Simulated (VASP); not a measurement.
# CaO: convergence, energy difference of two geometries

CaO, Fm-3m (no. 225), 2 atoms in the cell. LDA, energy difference of two geometries; PAW potentials Ca_sv, O (LDA set). VASP 6.6.1.

Wanted: energy difference within 2.5 meV/atom.

What the run is for: energy difference; Accuracy asked: screening; Second geometry: last atom moved by 0.04 A along z, cell strained by -1.0% along z.

The series start from Plane-wave cutoff (eV): 520; k-point mesh: 8 × 8 × 8; Precision mode (PREC): Accurate; Electronic threshold (eV): 1e-6; Aspherical gradient terms in the spheres (LASPH): yes; Electronic algorithm: ALGO=Normal. Each series keeps the choices made before it, and each single choice may use up half of a tolerance. Times cover all steps of a run.

## Plane-wave cutoff (eV)

| Plane-wave cutoff (eV) | Energy difference (meV/atom) | Time (s) |
|---|---|---|
| 320 | -4.8 | 16 |
| 400 | -3.2 | 24 |
| 460 | -3.1 | 26 |
| 520 | -3.1 | 37 |
| 600 | -3.1 | 38 |
| 700 | -3.2 | 52 |
| 840 (reference) | -3.2 | 54 |

Chosen: 400, the loosest value from which every tighter one stays within half of the tolerance.

## k-point mesh

| k-point mesh | Energy difference (meV/atom) | Time (s) |
|---|---|---|
| 3 × 3 × 3 | -3.2 | 6.4 |
| 4 × 4 × 4 | -2.8 | 9.8 |
| 5 × 5 × 5 | -4.0 | 11 |
| 6 × 6 × 6 | -3.0 | 15 |
| 8 × 8 × 8 | -3.2 | 24 |
| 10 × 10 × 10 | -3.4 | 49 |
| 12 × 12 × 12 | -3.2 | 62 |
| 16 × 16 × 16 (reference) | -3.2 | 134 |

Chosen: 3 × 3 × 3.

## Precision mode (PREC)

| Precision mode (PREC) | Energy difference (meV/atom) | Time (s) |
|---|---|---|
| SingleN | -3.2 | 4.3 |
| Normal | -3.2 | 5.0 |
| Accurate (reference) | -3.2 | 6.4 |

Chosen: SingleN.

## Electronic threshold (eV)

| Electronic threshold (eV) | Energy difference (meV/atom) | Time (s) |
|---|---|---|
| 0.001 | -3.2 | 4.9 |
| 0.0001 | -3.2 | 4.4 |
| 1e-5 | -3.2 | 4.1 |
| 1e-6 | -3.2 | 4.3 |
| 1e-7 | -3.2 | 5.4 |
| 1e-8 (reference) | -3.2 | 4.7 |

Chosen: 0.001.

## Aspherical gradient terms in the spheres (LASPH)

| Aspherical gradient terms in the spheres (LASPH) | Energy difference (meV/atom) | Time (s) |
|---|---|---|
| yes | -3.2 | 4.9 |
| no | -3.2 | 3.7 |

Chosen: yes; no other choice that stays within half of the tolerance saves 30 % of the time.

## Electronic algorithm

| Electronic algorithm | Energy difference (meV/atom) | Time (s) |
|---|---|---|
| ALGO=Normal | -3.2 | 4.9 |
| ALGO=Fast | -1.6 | 5.1 |
| ALGO=VeryFast | -2.8 | 7.1 |
| ALGO=All ISEARCH=1 | -3.2 | 6.6 |
| ALGO=All ISEARCH=0 | -3.2 | 7.3 |
| ALGO=Damped TIME=0.4 | -3.7 | 5.6 |
| ALGO=Damped TIME=0.1 | -4.4 | 7.5 |

Chosen: ALGO=Normal.

All of these runs have EDIFF = 0.001, as chosen above.

## All choices together

| Input | Energy difference (meV/atom) | Time (s) |
|---|---|---|
| the program's defaults (naive) | -4.0 | 4.6 |
| chosen settings | -3.2 | 4.9 |
| reference settings throughout | -3.2 | 330 |

The tolerance is met.

## The input

INCAR:
```
SYSTEM = CaO
  GGA = CA
  ISMEAR = 0
  SIGMA = 0.03
  LWAVE = .False.
  LCHARG = .False.
  ISIF = 2
  PREC = SingleN
  LASPH = .True.
  LREAL = .False.
  ALGO = Normal
  EDIFF = 0.001
  NELM = 120
  GGA_COMPAT = .False.
  ENCUT = 400
  EFERMI = MIDGAP
```

KPOINTS:
```
Automatic mesh
0
Gamma
  3 3 3
  0 0 0
```

POSCAR.step1:
```
CaO
1.0
    0.0000000000      2.4035556960      2.4035556960
    2.4035556960      0.0000000000      2.4035556960
    2.4035556960      2.4035556960      0.0000000000
Ca O
1 1
Direct
    0.0000000000      0.0000000000      0.0000000000
    0.5000000000      0.5000000000      0.5000000000
```

POSCAR.step2:
```
CaO
1.0
    0.0000000000      2.4035556960      2.3795201390
    2.4035556960      0.0000000000      2.3795201390
    2.4035556960      2.4035556960      0.0000000000
Ca O
1 1
Direct
    0.0000000000      0.0000000000      0.0000000000
    0.5083210100      0.5083210100      0.4916789900
```

Commands (each step's output is kept before the next begins):
```
cat potpaw_LDA.64/Ca_sv/POTCAR potpaw_LDA.64/O/POTCAR > POTCAR
cp POSCAR.step1 POSCAR
mpirun -np 1 vasp_std > vasp.out
cp POSCAR.step2 POSCAR
mpirun -np 1 vasp_std > vasp.out
```

The naive input happens to agree within the tolerance here, in 4.6 s.

The chosen input took VASP 6.6.1 4.9 s on 1 core (AMD EPYC 7R43 (Zen 3)), a shared host.

## An input that fails: too few bands

VASP's message: The number of bands is not sufficient to hold all electrons. I am sorry, but this calculation does not make sense. If you want to calculate only selected states, you need to set either EFERMI or EREF. EREF specifies around which energy states are supposed to be calculated. I found NBANDS = 7, NELECT = ….

Changes against the starting input:
```
- NELM = 120
+ NELM = 50
+ NBANDS = 7
```
